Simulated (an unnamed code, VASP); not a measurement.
**Cross-check of BN between VASP and the unnamed code**

Aim: how closely do two programs agree when they are given the same cell, functional and k mesh? The cell is taken from a series of runs on this material, whose earlier steps may have relaxed, scaled, displaced or heated it; both programs get it as it stands.

Calculated with the unnamed code; plane waves, with VASP 6.6.1 beside it; PBEsol with D3(BJ).

## Step 1: The structure

It takes space group P6_3/mmc (No. 194, hexagonal). Conventional cell: a = 2.501 Å, b = 2.501 Å, c = 6.535 Å, α = 90.00°, β = 90.00°, γ = 120.00°. Nearest to B lie 3 N at 1.44 Å. N has 3 B at 1.44 Å nearest. Farther neighbours and most contacts between anions are not listed.

## Step 2: VASP: zone-centre phonons, PBEsol with D3(BJ), pair 1

Second derivatives magnify differences that forces hide, and they need a tight electronic threshold.

Lines of VASP's logs that name or quote its potential files are left out.

File INCAR:

```
SYSTEM = BN
PREC = Accurate
ENCUT = 600
EDIFF = 1E-08
NELM = 120
ISMEAR = 0
SIGMA = 0.01
LREAL = .FALSE.
ALGO = Normal
GGA = PS
IVDW = 12
NBANDS = 14
LORBIT = 11
LWAVE = .FALSE.
LCHARG = .FALSE.
ISIF = 2
IBRION = 6
NFREE = 2
POTIM = 0.015
NSW = 1
LASPH = .TRUE.
GGA_COMPAT = .FALSE.
EFERMI = MIDGAP
KPAR = 2
```

File POSCAR:

```
BN
1.0
    2.5010656358      0.0000000000      0.0000000000
   -1.2505328179      2.1659863772      0.0000000000
    0.0000000000      0.0000000000      6.5347628925
B N
2 2
Direct
    0.3333333333      0.6666666667      0.2500000000
    0.6666666667      0.3333333333      0.7500000000
    0.3333333333      0.6666666667      0.7500000000
    0.6666666667      0.3333333333      0.2500000000
```

File KPOINTS:

```
Automatic mesh
0
Gamma
12 12 4
0 0 0
```

PAW data sets: B and N (PBE family, release 64).

On the command line:

```console
$ mpirun -np 2 vasp_std
```

Numbers of over 12 decimals in the logs are rounded to 6 here.

Log:

```text
[banner, memory and clock lines left out]
running    2 mpi-ranks, on    1 nodes
 distrk:  each k-point on    1 cores,    2 groups
 distr:  one band on    1 cores,    1 groups

 POSCAR found type information on POSCAR B N
 POSCAR found :  2 types and       4 ions
|                                                                             |
|               ----> ADVICE to this user running VASP <----                  |
|                                                                             |
|     You enforced a specific xc type in the INCAR file but a different       |
|     [... a line on the potential file left out ...]
|     I HOPE YOU KNOW WHAT YOU ARE DOING!                                     |
|                                                                             |

 LDA part: xc-table for (Slater+PW92), standard interpolation
 POSCAR, INCAR and KPOINTS ok, starting setup
 FFT: planning ... GRIDC
 FFT: planning ... GRID_SOFT
 FFT: planning ... GRID
 WAVECAR not read
 entering main loop
       N       E                     dE             d eps       ncg     rms          rms(c)
DAV:   1     0.638292161581E+02    0.63829E+02   -0.88101E+03  1596   0.119E+03
DAV:   2    -0.357594567561E+02   -0.99589E+02   -0.89919E+02  2236   0.267E+02
DAV:   3    -0.399668299098E+02   -0.42074E+01   -0.41798E+01  2082   0.563E+01
DAV:   4    -0.400010308263E+02   -0.34201E-01   -0.34191E-01  1854   0.536E+00
DAV:   5    -0.400014218864E+02   -0.39106E-03   -0.39101E-03  2124   0.556E-01    0.110E+01
DAV:   6    -0.369436396818E+02    0.30578E+01   -0.58736E+00  1986   0.201E+01    0.502E+00
DAV:   7    -0.366533517754E+02    0.29029E+00   -0.50957E-01  2022   0.593E+00    0.307E+00
DAV:   8    -0.365710451166E+02    0.82307E-01   -0.24232E-01  1860   0.353E+00    0.446E-01
DAV:   9    -0.365667201925E+02    0.43249E-02   -0.14945E-02  1830   0.105E+00    0.177E-01
DAV:  10    -0.365672554627E+02   -0.53527E-03   -0.87948E-04  1812   0.246E-01    0.299E-02
DAV:  11    -0.365673252950E+02   -0.69832E-04   -0.74377E-05  1992   0.766E-02    0.199E-02
DAV:  12    -0.365673280358E+02   -0.27408E-05   -0.18281E-05  1716   0.343E-02    0.251E-03
DAV:  13    -0.365673280872E+02   -0.51411E-07   -0.69815E-07  2118   0.653E-03    0.759E-04
DAV:  14    -0.365673281423E+02   -0.55159E-07   -0.86058E-08  1686   0.219E-03    0.189E-04
DAV:  15    -0.365673281403E+02    0.20245E-08   -0.16417E-09  1590   0.342E-04
   1 F= -.36978665E+02 E0= -.36978665E+02  d E =0.000000E+00
[... from here on, the cycles between the ionic steps are left out ...]
   2 F= -.36973937E+02 E0= -.36973937E+02  d E =0.000000E+00
   3 F= -.36973937E+02 E0= -.36973937E+02  d E =0.000000E+00
   4 F= -.36977188E+02 E0= -.36977188E+02  d E =0.000000E+00
   5 F= -.36977188E+02 E0= -.36977188E+02  d E =0.000000E+00
   6 F= -.36973930E+02 E0= -.36973930E+02  d E =0.000000E+00
   7 F= -.36973930E+02 E0= -.36973930E+02  d E =0.000000E+00
   8 F= -.36977155E+02 E0= -.36977155E+02  d E =0.000000E+00
 Finite differences progress:
  Degree of freedom:   4/  4
  Displacement:        1/  2
  Total:               7/  8
 bond charge predicted
       N       E                     dE             d eps       ncg     rms          rms(c)
DAV:   1    -0.365680182823E+02   -0.21994E-02   -0.33105E+00  1932   0.140E+01    0.257E-01
DAV:   2    -0.365665161770E+02    0.15021E-02   -0.17189E-02  2448   0.141E+00    0.157E-01
DAV:   3    -0.365657818727E+02    0.73430E-03   -0.18872E-03  2460   0.440E-01    0.395E-02
DAV:   4    -0.365658175008E+02   -0.35628E-04   -0.38869E-04  2070   0.149E-01    0.105E-02
DAV:   5    -0.365658185744E+02   -0.10736E-05   -0.31527E-06  2580   0.161E-02    0.467E-03
DAV:   6    -0.365658188850E+02   -0.31063E-06   -0.63840E-07  2238   0.709E-03    0.707E-04
DAV:   7    -0.365658188953E+02   -0.10301E-07   -0.43710E-08  2238   0.184E-03    0.237E-04
DAV:   8    -0.365658188967E+02   -0.13206E-08   -0.23125E-09  1164   0.451E-04
   9 F= -.36977155E+02 E0= -.36977155E+02  d E =0.000000E+00
 Finite differences progress:
  Degree of freedom:   4/  4
  Displacement:        2/  2
  Total:               8/  8
```

From OUTCAR (step 2):

```text
ion  position               nearest neighbor table
   1  0.333  0.667  0.250-   4 1.44   4 1.44   4 1.44
   2  0.667  0.333  0.750-   3 1.44   3 1.44   3 1.44
   3  0.333  0.667  0.750-   2 1.44   2 1.44   2 1.44
   4  0.667  0.333  0.250-   1 1.44   1 1.44   1 1.44

  LATTYP: Found a hexagonal cell.
 ALAT       =     2.5010656358
 C/A-ratio  =     2.6127914434

 Subroutine GETGRP returns: Found 24 space group operations
 (whereof 12 operations were pure point group operations)

The static configuration has the point symmetry D_3d.
 The point group associated with its full space group is D_6h.

 Found     57 irreducible k-points:

   k-points           NKPTS =     57   k-points in BZ     NKDIM =     57   number of bands    NBANDS=     14

   dimension x,y,z NGX =    20 NGY =   20 NGZ =   54
   dimension x,y,z NGXF=    40 NGYF=   40 NGZF=  108

   ENCUT  =  600.0 eV  44.10 Ry    6.64 a.u.   5.00  5.00 13.05*2*pi/ulx,y,z

   NELECT =      16.0000    total number of electrons

 k-points in reciprocal lattice and weights: Automatic mesh
   0.00000000  0.00000000  0.00000000       0.002
   0.08333333  0.00000000  0.00000000       0.010
   0.16666667  0.00000000  0.00000000       0.010
   0.25000000 -0.00000000  0.00000000       0.010
   0.33333333 -0.00000000  0.00000000       0.010
   0.41666667 -0.00000000  0.00000000       0.010
   0.50000000 -0.00000000  0.00000000       0.005
   0.08333333  0.08333333  0.00000000       0.010
   0.16666667  0.08333333  0.00000000       0.021
[...]
0.33333333  0.25000000  0.50000000       0.021
   0.33333333  0.33333333  0.50000000       0.003

 Edisp (eV)   -0.41134

 average (electrostatic) potential at core
       1 -28.8784       2 -28.8789       3 -64.7637       4 -64.7637

 E-fermi :   4.4149

 k-point     1 :       0.0000    0.0000    0.0000
  band No.  band energies     occupation
    ...
      4      -1.6991      2.00000
      5       1.0324      2.00000
      6       1.0324      2.00000
      7       1.0765      2.00000
      8       1.0765      2.00000
      9       7.4869      0.00000
     10      12.7183      0.00000
     11      13.8608      0.00000
     12      13.8608      0.00000
     13      14.0043      0.00000
    ...

 k-point     2 :       0.0833    0.0000    0.0000
  band No.  band energies     occupation
    ...
      4      -1.5314      2.00000
      5       0.4712      2.00000
      6       0.5112      2.00000
      7       0.7679      2.00000
      8       0.8168      2.00000
      9       7.7349      0.00000
     10      12.6165      0.00000
     11      13.6995      0.00000
     12      13.9156      0.00000
     13      14.4595      0.00000
    ...

 k-point     3 :       0.1667    0.0000    0.0000
  band No.  band energies     occupation
    ...
      4      -1.0386      2.00000
      5      -0.9531      2.00000
      6      -0.9035      2.00000
      7       0.1262      2.00000
      8       0.1849      2.00000
      9       8.3839      0.00000
     10      12.1953      0.00000
     11      13.2920      0.00000
     12      13.4693      0.00000
     13      13.8262      0.00000
    ...

 Edisp (eV)   -0.41134

  Total       0.00744     0.00744    -0.18590     0.00000     0.00000     0.00000
  in kB       0.33695     0.33695    -8.41340     0.00000     0.00000     0.00000
  external pressure =       -2.58 kB  Pullay stress =        0.00 kB

  energy-cutoff  :      600.00
  volume of cell :       35.40
      direct lattice vectors                 reciprocal lattice vectors
     2.501065636  0.000000000  0.000000000     0.399829571  0.230841710  0.000000000
    -1.250532818  2.165986377  0.000000000     0.000000000  0.461683421  0.000000000
     0.000000000  0.000000000  6.534762892     0.000000000  0.000000000  0.153027740

 POSITION                                       TOTAL-FORCE (eV/Angst)
 -----------------------------------------------------------------------------------
     -0.00000      1.44399      1.63369         0.000000      0.000000      0.012042
      1.25053      0.72200      4.90107        -0.000000      0.000000     -0.194597
     -0.00000      1.44399      4.88607        -0.000000      0.000000      0.201353
      1.25053      0.72200      1.63369         0.000000     -0.000000     -0.018798
 -----------------------------------------------------------------------------------
    total drift:                               -0.000000     -0.000000     -0.000068

  FREE ENERGIE OF THE ION-ELECTRON SYSTEM (eV)
  ---------------------------------------------------
  free  energy   TOTEN  =       -36.9771552063 eV

  energy  without entropy=      -36.9771552063  energy(sigma->0) =      -36.97715521

 Eigenvectors and eigenvalues of the dynamical matrix
 ----------------------------------------------------

   1 f  =   41.038638 THz   257.853367 2PiTHz 1368.901611 cm-1   169.722092 meV
             X         Y         Z           dx          dy          dz
     -0.000000  1.443991  1.633691    -0.000001   -0.530885   -0.000000
      1.250533  0.721995  4.901072     0.000001    0.530885    0.000000
     -0.000000  1.443991  4.901072    -0.000001   -0.467077    0.000000
      1.250533  0.721995  1.633691     0.000001    0.467077    0.000000

   2 f  =   41.038638 THz   257.853367 2PiTHz 1368.901611 cm-1   169.722092 meV
             X         Y         Z           dx          dy          dz
     -0.000000  1.443991  1.633691    -0.530885    0.000001    0.000000
      1.250533  0.721995  4.901072     0.530885   -0.000001   -0.000000
     -0.000000  1.443991  4.901072    -0.467077    0.000001    0.000000
      1.250533  0.721995  1.633691     0.467077   -0.000001    0.000000

   3 f  =   41.038522 THz   257.852639 2PiTHz 1368.897751 cm-1   169.721614 meV
             X         Y         Z           dx          dy          dz
     -0.000000  1.443991  1.633691     0.000000   -0.531192   -0.000000
      1.250533  0.721995  4.901072     0.000000   -0.531192    0.000000
     -0.000000  1.443991  4.901072    -0.000000    0.466728    0.000000
      1.250533  0.721995  1.633691    -0.000000    0.466728    0.000000

   4 f  =   41.038522 THz   257.852639 2PiTHz 1368.897751 cm-1   169.721614 meV
             X         Y         Z           dx          dy          dz
     -0.000000  1.443991  1.633691     0.531192    0.000000    0.000000
      1.250533  0.721995  4.901072     0.531192    0.000000    0.000000
     -0.000000  1.443991  4.901072    -0.466728   -0.000000   -0.000000
      1.250533  0.721995  1.633691    -0.466728   -0.000000    0.000000

   5 f  =   23.720837 THz   149.042417 2PiTHz  791.241969 cm-1    98.101457 meV
             X         Y         Z           dx          dy          dz
     -0.000000  1.443991  1.633691     0.000000   -0.000000    0.527463
      1.250533  0.721995  4.901072    -0.000000    0.000000   -0.527463
     -0.000000  1.443991  4.901072    -0.000000    0.000000    0.470938
      1.250533  0.721995  1.633691     0.000000   -0.000000   -0.470938

   6 f  =   22.082468 THz   138.748241 2PiTHz  736.591859 cm-1    91.325710 meV
             X         Y         Z           dx          dy          dz
     -0.000000  1.443991  1.633691     0.000000   -0.000000   -0.531203
      1.250533  0.721995  4.901072    -0.000000    0.000000   -0.531203
     -0.000000  1.443991  4.901072    -0.000000    0.000000    0.466716
      1.250533  0.721995  1.633691     0.000000   -0.000000    0.466716

   7 f  =    3.446328 THz    21.653914 2PiTHz  114.957112 cm-1    14.252859 meV
             X         Y         Z           dx          dy          dz
     -0.000000  1.443991  1.633691     0.000000   -0.000000   -0.470938
      1.250533  0.721995  4.901072    -0.000000    0.000000    0.470938
     -0.000000  1.443991  4.901072    -0.000000    0.000000    0.527463
      1.250533  0.721995  1.633691     0.000000   -0.000000   -0.527463

   8 f  =    1.445921 THz     9.084989 2PiTHz   48.230732 cm-1     5.979846 meV
             X         Y         Z           dx          dy          dz
     -0.000000  1.443991  1.633691    -0.000380   -0.467077   -0.000000
      1.250533  0.721995  4.901072     0.000380    0.467077   -0.000000
     -0.000000  1.443991  4.901072     0.000432    0.530885   -0.000000
      1.250533  0.721995  1.633691    -0.000432   -0.530885   -0.000000

   9 f  =    1.445921 THz     9.084989 2PiTHz   48.230732 cm-1     5.979846 meV
             X         Y         Z           dx          dy          dz
     -0.000000  1.443991  1.633691    -0.467077    0.000380    0.000000
      1.250533  0.721995  4.901072     0.467077   -0.000380    0.000000
     -0.000000  1.443991  4.901072     0.530885   -0.000432    0.000000
      1.250533  0.721995  1.633691    -0.530885    0.000432    0.000000

  10 f/i=    0.001550 THz     0.009737 2PiTHz    0.051692 cm-1     0.006409 meV
             X         Y         Z           dx          dy          dz
     -0.000000  1.443991  1.633691    -0.000000    0.000000    0.466716
      1.250533  0.721995  4.901072    -0.000000    0.000000    0.466716
     -0.000000  1.443991  4.901072    -0.000000    0.000000    0.531203
      1.250533  0.721995  1.633691    -0.000000    0.000000    0.531203

  11 f/i=    0.001930 THz     0.012126 2PiTHz    0.064376 cm-1     0.007982 meV
             X         Y         Z           dx          dy          dz
     -0.000000  1.443991  1.633691     0.332263   -0.327774    0.000000
      1.250533  0.721995  4.901072     0.332263   -0.327774    0.000000
     -0.000000  1.443991  4.901072     0.378155   -0.373046    0.000000
      1.250533  0.721995  1.633691     0.378155   -0.373046    0.000000

  12 f/i=    0.001930 THz     0.012126 2PiTHz    0.064376 cm-1     0.007982 meV
             X         Y         Z           dx          dy          dz
     -0.000000  1.443991  1.633691     0.327774    0.332263   -0.000000
      1.250533  0.721995  4.901072     0.327774    0.332263   -0.000000
     -0.000000  1.443991  4.901072     0.373046    0.378155   -0.000000
      1.250533  0.721995  1.633691     0.373046    0.378155   -0.000000

 ELASTIC MODULI CONTR FROM IONIC RELAXATION (kBar)
 Direction    XX          YY          ZZ          XY          YZ          ZX
 --------------------------------------------------------------------------------
 XX        -404.0450    404.0450     -0.0000      0.0000     -0.0000      0.0000
 YY         404.0450   -404.0450      0.0000     -0.0000      0.0000      0.0000
 ZZ          -0.0000      0.0000     -0.0000      0.0000      0.0000      0.0000
 XY           0.0000     -0.0000      0.0000   -404.0450      0.0000      0.0000
 YZ          -0.0000      0.0000      0.0000      0.0000     -0.0000      0.0000
 ZX           0.0000      0.0000      0.0000      0.0000      0.0000      0.0000
 --------------------------------------------------------------------------------

 total charge
# of ion       s       p       d       tot
------------------------------------------
    1        0.744   1.431   0.000   2.175
    2        0.744   1.431   0.000   2.175
    3        1.218   2.781   0.000   4.000
    4        1.218   2.781   0.000   4.000
--------------------------------------------------
tot          3.925   8.424   0.000  12.349

[... 3 further parts left out ...]
```

CONTCAR:

```
BN
   1.00000000000000
     2.5010656357999999    0.0000000000000000    0.0000000000000000
    -1.2505328178999999    2.1659863771999999    0.0000000000000000
     0.0000000000000000    0.0000000000000000    6.5347628924999999
  B               N
     2     2
Direct
     0.3333333332999970    0.6666666667000030    0.2500000000000000
     0.6666666667000030    0.3333333332999970    0.7500000000000000
     0.3333333332999970    0.6666666667000030    0.7477045838928273
     0.6666666667000030    0.3333333332999970    0.2500000000000000
```

The last energy, forces, stress and levels in OUTCAR belong to the last displaced cell, not to the cell of POSCAR.

Levels, forces or a CONTCAR printed for this step are those of its last displaced cell, not of the structure at rest.

(Part 1 of 3 ends here.)

[Lines on the potential files, build, host, timing and source positions are cut from VASP's logs without a mark.]

[Logs are printed without paths, hosts, clocks, repeated set-up lines and the standing remarks that a program may print on its own settings, such as how far it seeks lower states.]

[Hosts, paths, dates, database ids (printed as entryN), source tags and the programs' standing remarks are cut or masked in the printed files.]

[VASP runs that did not converge can be left out without a line of their own.]
